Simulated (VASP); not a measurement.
# BaRuO3 (P1) in VASP: single point with LDA

Aim: the single point of BaRuO3 with LDA.

All numbers are computed with VASP 6.6.1; they aren't measurements. Logs are shortened: lines on timing, memory, paths and dates and some standing lists are left out, and cuts for length are marked.

### Step 1. The cell of the first run

The typed cell holds 5 atoms: a = 4.084 Å, b = 4.052 Å, c = 4.144 Å, α = 88.18°, β = 89.49°, γ = 92.55°.

### Step 2. Single point, LDA

INCAR reads:

```
SYSTEM = BaRuO3
PREC = Accurate
ENCUT = 600
EDIFF = 1E-6
ISMEAR = 1
SIGMA = 0.1
LREAL = .False.
LASPH = .True.
NELM = 120
ALGO = Normal
ISIF = 2
LWAVE = .False.
LCHARG = .False.
NBANDS = 29
GGA_COMPAT = .False.
```

KPOINTS reads:

```
regular mesh
0
Gamma
  4 4 4
  0 0 0
```

POSCAR reads:

```
BaRuO3
1.0
    4.0833900000     -0.0908600000      0.0191400000
   -0.0908600000      4.0509200000      0.0654000000
    0.0191400000      0.0654000000      4.1432400000
Ba Ru O
1 1 3
Direct
    0.0011400000      0.0094100000      0.9983100000
    0.5000700000      0.5048500000      0.4876800000
    0.4956400000      0.5020900000      0.9937000000
    0.4980200000      0.0057000000      0.4920200000
    0.9967300000      0.4950100000      0.4962700000
```

Potentials or basis: VASP PAW LDA potentials, release 64 (Ba_sv, Ru_pv, O).

Command:

```
cat potpaw_LDA.64/Ba_sv/POTCAR potpaw_LDA.64/Ru_pv/POTCAR potpaw_LDA.64/O/POTCAR > POTCAR
mpirun -np 1 vasp_std > vasp.out
```

OUTCAR:

```text
SYSTEM = BaRuO3
   PREC = Accurate
   ENCUT = 600
   EDIFF = 1E-6
   ISMEAR = 1
   LREAL = .False.
   LASPH = .True.
   NELM = 120
   ISIF = 2

 ion  position               nearest neighbor table
   1  0.001  0.009  0.998-   3 2.78   5 2.82   3 2.85   5 2.89   4 2.89   4 2.89   5 2.90   4 2.91
                             3 2.94   3 2.95   4 2.95   5 2.99   2 3.43   2 3.46   2 3.50   2 3.55
   2  0.500  0.505  0.488-   4 2.02   4 2.03   5 2.03   3 2.05   5 2.05   3 2.10   1 3.43   1 3.46
                             1 3.50   1 3.55   1 3.58   1 3.59   1 3.59   1 3.66
   3  0.496  0.502  0.994-   2 2.05   2 2.10   1 2.78   1 2.85   1 2.94   1 2.95
   4  0.498  0.006  0.492-   2 2.02   2 2.03   1 2.89   1 2.89   1 2.91   1 2.95
   5  0.997  0.495  0.496-   2 2.03   2 2.05   1 2.82   1 2.89   1 2.90   1 2.99

  LATTYP: Found a triclinic cell.
 ALAT       =     4.0524666002
 B/A-ratio  =     1.4073135497
 C/A-ratio  =     1.7882629999
 COS(alpha) =     0.0034055851
 COS(beta)  =     0.6025144012
 COS(gamma) =     0.6874615289

  Lattice vectors:

 A1 = (  -0.0908600000,   4.0509200000,   0.0654000000)
 A2 = (  -0.1100000000,   3.9855200000,  -4.0778400000)
 A3 = (  -4.1551100000,   4.2071800000,   4.1895000000)

Analysis of symmetry for initial positions (statically):
=====================================================================
 Subroutine PRICEL returns:
 Original cell was already a primitive cell.

 Routine SETGRP: Setting up the symmetry group for a
 triclinic supercell.

 Subroutine GETGRP returns: Found  1 space group operations
 (whereof  1 operations were pure point group operations)
 out of a pool of  2 trial point group operations.

The static configuration has the point symmetry C_1 .

Analysis of symmetry for dynamics (positions and initial velocities):
=====================================================================
 Subroutine PRICEL returns:
 Original cell was already a primitive cell.

 Routine SETGRP: Setting up the symmetry group for a
 triclinic supercell.

 Subroutine GETGRP returns: Found  1 space group operations
 (whereof  1 operations were pure point group operations)
 out of a pool of  2 trial point group operations.

The dynamic configuration has the point symmetry C_1 .

 Subroutine INISYM returns: Found  1 space group operations
 (whereof  1 operations are pure point group operations),
 and found     1 'primitive' translations

[... 99 lines left out ...]
   NELM   =    120;   NELMIN=  2; NELMDL= -5     # of ELM steps
   EDIFF  = 0.1E-05   stopping-criterion for ELM
   LREAL  =      F    real-space projection
   EDIFFG = 0.1E-04   stopping-criterion for IOM
   NSW    =      0    number of steps for IOM
   IBRION =     -1    ionic relax: 0-MD 1-quasi-New 2-CG
   NFREE  =      0    steps in history (QN), initial steepest desc. (CG)
   ISIF   =      2    stress and relaxation
   ISYM   =      2    0-nonsym 1-usesym 2-fastsym
   POTIM  = 0.5000    time-step for ionic-motion
   TEBEG  =    0.0;   TEEND  =   0.0 temperature during run
   PSTRESS=    0.0 pullay stress
   NELECT =      42.0000    total number of electrons
   NUPDOWN=      -1.0000    fix difference up-down
   EMIN   =  10.00;   EMAX   =-10.00  energy-range for DOS
   EFERMI =   0.00;   METHOD = LEGACY
   ISMEAR =     1;   SIGMA  =   0.10  broadening in eV -4-tet -1-fermi 0-gaus
   EFERMI_NEDOS =   21; number of points for ismear=-14 and -15
   IALGO  =     38    algorithm
   IMIX   =      4    mixing-type and parameters
     AMIX     =   0.40;   BMIX     =  1.00
     AMIX_MAG =   1.60;   BMIX_MAG =  1.00
  volume/ion in A,a.u.               =      13.70        92.43
  Fermi-wavevector in a.u.,A,eV,Ry     =   1.390911  2.628440 26.322267  1.934632
  Thomas-Fermi vector in A             =   2.514800
   LORBIT       =      0    0 simple, 1 ext, 2 COOP (PROOUT), +10 PAW based schemes
   GGA     = CA    functional components
   LHFCALC =     F    Hartree Fock is set to
   AEXX    =    0.0000 exact exchange contribution
   IVDW    =     0    specifies the selected vdW correction
   LEPSILON=     F    determine dielectric tensor
   LRPA    =     F    only Hartree local field effects (RPA)
 non-spin polarized calculation
 Methfessel and Paxton  Order N= 1 SIGMA  =   0.10
  energy-cutoff  :      600.00
  volume of cell :       68.48
 maximum number of plane-waves:      2298
 NGX is ok and might be reduce to    36
   NGX = 17   NGY = 17   NGZ = 17

 number of electron      42.0000003 magnetization

 Free energy of the ion-electron system (eV)
  ---------------------------------------------------
  ext. energy  EPLUGINS =         0.00000000
  ---------------------------------------------------
  free energy    TOTEN  =       -39.04237426 eV

  energy without entropy =      -39.04158011  energy(sigma->0) =      -39.04210954

 E-fermi :   4.9210     XC(G=0): -11.6795

 val. band max:        4.9008715854   @ k =   0.5000   0.0000   0.5000
 cond. band min:       4.9302819000   @ k =   0.5000   0.0000   0.2500
 fundamental gap:      0.0294103146
 Fermi energy:         4.9209793658

 k-point     1 :       0.0000    0.0000    0.0000
  band No.  band energies     occupation
      1     -38.8488      2.00000
      2     -38.7896      2.00000
      3     -38.7442      2.00000
      4     -21.4194      2.00000
      5     -13.5066      2.00000
      6     -12.9062      2.00000
[... 757 lines left out ...]
     28      11.8653      0.00000
     29      11.9649      0.00000

 [... further k-points ...]

------------------------ aborting loop because EDIFF is reached ----------------------------------------

  FORCE on cell =-STRESS in cart. coord.  units (eV):
  Direction    XX          YY          ZZ          XY          YZ          ZX
  --------------------------------------------------------------------------------------
  -------------------------------------------------------------------------------------
  Total       -6.8347625     -6.9437145     -6.5667289      1.5970121     -1.0962696     -0.3383377
  in kB     -159.9034352   -162.4524326   -153.6326243     37.3630710    -25.6478958     -7.9156165
  external PRESSURE =    -158.6628307 kB  Pullay stress =       0.0000000 kB

 VOLUME and BASIS-vectors are now :
 -----------------------------------------------------------------------------
  energy-cutoff  :      600.00
  volume of cell :       68.48
      direct lattice vectors                 reciprocal lattice vectors
     4.083390000 -0.090860000  0.019140000     0.245022998  0.005515416 -0.001218961
    -0.090860000  4.050920000  0.065400000     0.005515416  0.247044579 -0.003925015
     0.019140000  0.065400000  4.143240000    -0.001218961 -0.003925015  0.241424592

 POSITION                                       TOTAL-FORCE (eV/Angst)
 -----------------------------------------------------------------------------------
      0.02291      0.10331      4.13688        -0.044997     -0.083958     -0.107333
      2.00544      2.03156      2.06316        -0.122482     -0.070654      0.338159
      1.99729      2.05388      4.15946         0.069478      0.082198     -0.060569
      2.04251      0.01002      2.04846         0.000656     -0.128397     -0.037164
      4.03456      1.94714      2.10762         0.097345      0.200812     -0.133093
 -----------------------------------------------------------------------------------
    total drift:                               -0.000402     -0.000366     -0.000164

  FREE ENERGIE OF THE ION-ELECTRON SYSTEM (eV)
  ---------------------------------------------------
  free  energy   TOTEN  =       -39.0423742576 eV

  energy  without entropy=      -39.0415801091  energy(sigma->0) =      -39.04210954
```

OSZICAR:

```text
N       E                     dE             d eps       ncg     rms          rms(c)
DAV:   1     0.374577762252E+03    0.37458E+03   -0.25929E+04  2088   0.162E+03
DAV:   2    -0.254572496103E+02   -0.40004E+03   -0.38746E+03  2458   0.395E+02
DAV:   3    -0.463504256255E+02   -0.20893E+02   -0.20633E+02  2466   0.905E+01
DAV:   4    -0.468161506184E+02   -0.46572E+00   -0.46469E+00  2999   0.117E+01
DAV:   5    -0.468213116126E+02   -0.51610E-02   -0.51603E-02  2521   0.110E+00    0.295E+01
DAV:   6    -0.411598305431E+02    0.56615E+01   -0.53210E+01  2151   0.472E+01    0.160E+01
DAV:   7    -0.392514031759E+02    0.19084E+01   -0.12947E+01  2171   0.292E+01    0.923E+00
DAV:   8    -0.390845327444E+02    0.16687E+00   -0.15046E+00  2280   0.937E+00    0.250E+00
DAV:   9    -0.390656880570E+02    0.18845E-01   -0.17067E-01  2765   0.256E+00    0.134E+00
DAV:  10    -0.390508811683E+02    0.14807E-01   -0.35032E-02  2808   0.122E+00    0.780E-01
DAV:  11    -0.390457043222E+02    0.51768E-02   -0.10285E-02  2496   0.766E-01    0.485E-01
DAV:  12    -0.390426149641E+02    0.30894E-02   -0.65277E-03  2335   0.671E-01    0.196E-01
DAV:  13    -0.390424086170E+02    0.20635E-03   -0.12892E-03  2634   0.223E-01    0.691E-02
DAV:  14    -0.390423833386E+02    0.25278E-04   -0.10753E-04  2477   0.780E-02    0.220E-02
DAV:  15    -0.390423744101E+02    0.89285E-05   -0.34393E-05  2440   0.420E-02    0.994E-03
DAV:  16    -0.390423742576E+02    0.15247E-06   -0.24338E-06  1977   0.107E-02
   1 F= -.39042374E+02 E0= -.39042110E+02  d E =-.794149E-03
```

Wall time 82 s (1 thread of Intel Xeon (Emerald Rapids), shared host); peak memory 0.23 GiB.

What came out:

```yaml
Free_energy: -39.0424 eV
Pressure: -15.9 GPa
Largest_force: 0.367 eV/Å
Band_gap_on_the_k_mesh: zero (bands 21 and 22 overlap by 2.62 eV)
```

Forces in eV/Å, atoms in the order of the input:
```
Ba  -0.045 -0.084 -0.107
Ru  -0.122 -0.071  0.338
O    0.069  0.082 -0.061
O    0.001 -0.128 -0.037
O    0.097  0.201 -0.133
```

Caveat: the k points lie up to 0.39 Å⁻¹ apart, too coarse for converged energies and pressures of a metal; spin-orbit coupling is left out, which moves the levels of the heavy elements.

The gap in the log of VASP goes by the Fermi energy; the results here count the filled bands.